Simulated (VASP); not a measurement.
# VBr2O (P-1) in VASP: single point with PBEsol+U

Aim: the single point of VBr2O with PBEsol+U.

All numbers are computed with VASP 6.6.1; they aren't measurements. Logs are shortened: lines on timing, memory, paths and dates and some standing lists are left out, and cuts for length are marked.

### Step 1. The cell of the first run

The typed cell holds 8 atoms: a = 7.208 Å, b = 3.667 Å, c = 7.033 Å, α = 75.12°, β = 75.70°, γ = 89.98°.

### Step 2. Single point, PBEsol+U, collinear spin, ferromagnetic start

Contents of INCAR:

```
SYSTEM = VBr2O
PREC = Accurate ; ENCUT = 520
EDIFF = 1E-6 ; ISMEAR = -1
SIGMA = 0.02 ; LREAL = .FALSE.
LASPH = .TRUE. ; NELM = 150
ALGO = Normal ; ISIF = 2
LWAVE = .FALSE. ; LCHARG = .TRUE.
ISPIN = 2 ; MAGMOM = 0 0 0 0 1 1 0 0
LORBIT = 11 ; LMAXMIX = 4
LDAU = .TRUE. ; LDAUTYPE = 2
LDAUL = -1 2 -1 ; LDAUU = 0 3.25 0
LDAUJ = 0 0 0 ; LDAUPRINT = 1
GGA = PS ; LELF = .TRUE.
LVHAR = .TRUE. ; NBANDS = 47
```

Contents of KPOINTS:

```
regular mesh
0
G
  3 6 3
  0 0 0
```

Contents of POSCAR:

```
VBr2O
1.0
    7.2078654400      0.0000000000      0.0000000000
    0.0009709600      3.6672201900      0.0000000000
    1.7373649200      1.8053392400      6.5712062600
Br V O
4 2 2
Direct
    0.0649089152      0.6322279126      0.7316178532
    0.5649089152      0.6322279126      0.7316178532
    0.4350910848      0.3677720874      0.2683821468
    0.9350910848      0.3677720874      0.2683821468
    0.0000000000      0.0000000000      0.0000000000
    0.5000000000      0.0000000000      0.0000000000
    0.2500000000      0.0000000000      0.0000000000
    0.7500000000      0.0000000000      0.0000000000
```

Potentials or basis: VASP PAW PBE potentials, release 64 (Br, V_sv, O).

Run with:

```bash
cat potpaw_PBE.64/Br/POTCAR potpaw_PBE.64/V_sv/POTCAR potpaw_PBE.64/O/POTCAR > POTCAR
mpirun -np 1 vasp_std > vasp.out
```

OUTCAR:

```text
SYSTEM = VBr2O
   PREC = Accurate
   ENCUT = 520
   EDIFF = 1E-6
   ISMEAR = -1
   LREAL = .FALSE.
   LASPH = .TRUE.
   NELM = 150
   ISIF = 2
   ISPIN = 2
   LORBIT = 11
   GGA = PS

 ion  position               nearest neighbor table
   1  0.065  0.632  0.732-   5 2.54   5 2.54
   2  0.565  0.632  0.732-   6 2.54   6 2.54
   3  0.435  0.368  0.268-   6 2.54   6 2.54
   4  0.935  0.368  0.268-   5 2.54   5 2.54
   5  0.000  0.000  0.000-   7 1.80   8 1.80   1 2.54   4 2.54   1 2.54   4 2.54
   6  0.500  0.000  0.000-   7 1.80   8 1.80   2 2.54   3 2.54   2 2.54   3 2.54
   7  0.250  0.000  0.000-   5 1.80   6 1.80
   8  0.750  0.000  0.000-   5 1.80   6 1.80

  LATTYP: Found a triclinic cell.
 ALAT       =     8.7512486275
 B/A-ratio  =     0.8236385168
 C/A-ratio  =     0.4190510948
 COS(alpha) =     0.0002647673
 COS(beta)  =     0.2129215648
 COS(gamma) =     0.6252218070

  Lattice vectors:

 A1 = (  -5.4714714800,  -1.8618809500,   6.5712062600)
 A2 = (  -7.2078654400,   0.0000000000,   0.0000000000)
 A3 = (  -0.0009709600,  -3.6672201900,   0.0000000000)

Analysis of symmetry for initial positions (statically):
=====================================================================
 Subroutine PRICEL returns following result:

  LATTYP: Found a triclinic cell.
 ALAT       =     8.6584907439
 B/A-ratio  =     0.4162310530
 C/A-ratio  =     0.4235403637
 COS(alpha) =     0.0002647673
 COS(beta)  =     0.2086683963
 COS(gamma) =     0.6168855287
[... 12 lines left out ...]
 Subroutine GETGRP returns: Found  2 space group operations
 (whereof  2 operations were pure point group operations)
 out of a pool of  2 trial point group operations.

The static configuration has the point symmetry S_2 .

Analysis of symmetry for dynamics (positions and initial velocities):
=====================================================================
 Subroutine PRICEL returns following result:

  LATTYP: Found a triclinic cell.
 ALAT       =     8.6584907439
 B/A-ratio  =     0.4162310530
 C/A-ratio  =     0.4235403637
 COS(alpha) =     0.0002647673
 COS(beta)  =     0.2086683963
 COS(gamma) =     0.6168855287
[... 12 lines left out ...]
 Subroutine GETGRP returns: Found  2 space group operations
[... 240 lines left out ...]
  o =  0.3300  v =  0.0000  0.0000  0.0000  0.0000  0.0000 -0.0000 -0.0010 -0.4908  0.0001  0.8713      0.0000  0.0000  0.0000  0.0000  0.0000  0.0000  0.0000  0.0000  0.0000  0.0000
  o =  0.3808  v =  0.0001 -0.0012 -0.4977 -0.0000  0.8674  0.0000  0.0000  0.0000  0.0000  0.0000      0.0000  0.0000  0.0000  0.0000  0.0000  0.0000  0.0000  0.0000  0.0000  0.0000
  o =  0.9018  v = -0.0001 -0.0001  0.8674 -0.0002  0.4977  0.0000  0.0000  0.0000  0.0000  0.0000      0.0000  0.0000  0.0000  0.0000  0.0000  0.0000  0.0000  0.0000  0.0000  0.0000

 number of electron      66.0000020 magnetization       2.0000436

 Free energy of the ion-electron system (eV)
  ---------------------------------------------------
  ext. energy  EPLUGINS =         0.00000000
  ---------------------------------------------------
  free energy    TOTEN  =       -42.89025694 eV

  energy without entropy =      -42.89025671  energy(sigma->0) =      -42.89025683

 E-fermi :   1.7728     XC(G=0):  -9.2886

 val. band max:        1.5354660987   @ k =   0.0000   0.5000   0.3333
 cond. band min:       2.0076812602   @ k =   0.0000   0.5000  -0.0000
 fundamental gap:      0.4722151615
 Fermi energy:         1.7727764065

 spin component 1

 k-point     1 :       0.0000    0.0000    0.0000
  band No.  band energies     occupation
      1     -63.7650      1.00000
      2     -63.7632      1.00000
      3     -37.9438      1.00000
      4     -37.8802      1.00000
      5     -37.5864      1.00000
      6     -37.5830      1.00000
[... 2297 lines left out ...]
     44      10.0085      0.00000
     45      10.3158      0.00000

 [... further k-points ...]

 [bands above 45 left out]

------------------------ aborting loop because EDIFF is reached ----------------------------------------

  FORCE on cell =-STRESS in cart. coord.  units (eV):
  Direction    XX          YY          ZZ          XY          YZ          ZX
  --------------------------------------------------------------------------------------
  -------------------------------------------------------------------------------------
  Total        0.8467365     -0.1982375      0.3960384     -0.0079420      0.0258160      0.0438606
  in kB        7.8103432     -1.8285537      3.6530793     -0.0732578      0.2381281      0.4045722
  external PRESSURE =       3.2116229 kB  Pullay stress =       0.0000000 kB

 VOLUME and BASIS-vectors are now :
 -----------------------------------------------------------------------------
  energy-cutoff  :      520.00
  volume of cell :      173.70
      direct lattice vectors                 reciprocal lattice vectors
     7.207865440  0.000000000  0.000000000     0.138737329 -0.000036733 -0.036670749
     0.000970960  3.667220190  0.000000000     0.000000000  0.272686108 -0.074916372
     1.737364920  1.805339240  6.571206260     0.000000000  0.000000000  0.152179061

 POSITION                                       TOTAL-FORCE (eV/Angst)
 -----------------------------------------------------------------------------------
      1.73956      3.63934      4.80761        -0.001108     -0.000078     -0.064477
      5.34349      3.63934      4.80761        -0.001108     -0.000078     -0.064477
      3.60271      1.83322      1.76359         0.001108      0.000078      0.064477
      7.20665      1.83322      1.76359         0.001108      0.000078      0.064477
      0.00000      0.00000      0.00000        -0.000000     -0.000000     -0.000000
      3.60393      0.00000      0.00000        -0.000000      0.000000     -0.000000
      1.80197      0.00000      0.00000        -0.000000     -0.000000     -0.000000
      5.40590      0.00000      0.00000        -0.000000     -0.000000     -0.000000
 -----------------------------------------------------------------------------------
    total drift:                                0.000000      0.000000      0.000000

  FREE ENERGIE OF THE ION-ELECTRON SYSTEM (eV)
  ---------------------------------------------------
  free  energy   TOTEN  =       -42.8902569393 eV

  energy  without entropy=      -42.8902567130  energy(sigma->0) =      -42.89025683

 total charge

# of ion       s       p       d       tot
------------------------------------------
    1        1.609   3.221   0.020   4.850
    2        1.609   3.221   0.020   4.850
    3        1.609   3.221   0.020   4.850
    4        1.609   3.221   0.020   4.850
    5        2.270   6.300   2.852  11.422
    6        2.270   6.300   2.852  11.422
    7        1.580   3.441   0.000   5.021
    8        1.580   3.441   0.000   5.021
--------------------------------------------------
tot         14.135  32.367   5.783  52.284

 magnetization (x)

# of ion       s       p       d       tot
------------------------------------------
    1       -0.001  -0.046   0.003  -0.045
    2       -0.001  -0.046   0.003  -0.045
    3       -0.001  -0.046   0.003  -0.045
    4       -0.001  -0.046   0.003  -0.045
    5        0.015   0.012   1.128   1.154
    6        0.015   0.012   1.128   1.154
    7       -0.003  -0.111   0.000  -0.115
    8       -0.003  -0.111   0.000  -0.115
--------------------------------------------------
tot          0.018  -0.383   2.266   1.901
```

stdout:

```text
POSCAR found type information on POSCAR BrV O
 POSCAR found :  3 types and       8 ions
 scaLAPACK will be used
 -----------------------------------------------------------------------------
|                                                                             |
|                                                                             |
|     You enforced a specific xc type in the INCAR file but a different       |
|     I HOPE YOU KNOW WHAT YOU ARE DOING!                                     |
|                                                                             |
 -----------------------------------------------------------------------------

 LDA part: xc-table for (Slater+PW92), standard interpolation
 POSCAR, INCAR and KPOINTS ok, starting setup
 FFT: planning ... GRIDC
 FFT: planning ... GRID_SOFT
 FFT: planning ... GRID
 WAVECAR not read
 entering main loop
```

It took 6.7 min on 1 thread of Intel Xeon Platinum 8559C (Emerald Rapids), shared host; peak memory 0.53 GiB.

What came out:

| Quantity | Value |
| --- | --- |
| Free energy | -42.8903 eV |
| Pressure | 0.3 GPa |
| Largest force | 0.064 eV/Å |
| Band gap on the k mesh | 0.47 eV |
| Net moment | 2.00 μB per cell |
| Site moments | Br -0.04; V +1.15; O -0.12 μB |
| Valence electrons inside the program's atomic spheres | Br 4.85; V 11.42; O 5.02 |

Forces on the atoms (eV/Å):
```
Br  -0.001  0.000 -0.064
Br  -0.001  0.000 -0.064
Br   0.001  0.000  0.064
Br   0.001  0.000  0.064
V    0.000  0.000  0.000
V    0.000  0.000  0.000
O    0.000  0.000  0.000
O    0.000  0.000  0.000
```

Eigenvalues of the final occupation matrices:
| site | spin | trace | eigenvalues |
| --- | --- | --- | --- |
| site 5 d | 1 | 2.01 | 0.23 0.23 0.27 0.38 0.90 |
| site 5 d | 2 | 0.88 | 0.03 0.15 0.15 0.21 0.33 |
| site 6 d | 1 | 2.01 | 0.23 0.23 0.27 0.38 0.90 |
| site 6 d | 2 | 0.88 | 0.03 0.15 0.15 0.21 0.33 |

Caveat: the PAW data sets were made with another functional, which shifts forces and pressure a little. The state reached can hang on the start; a lower one may exist.
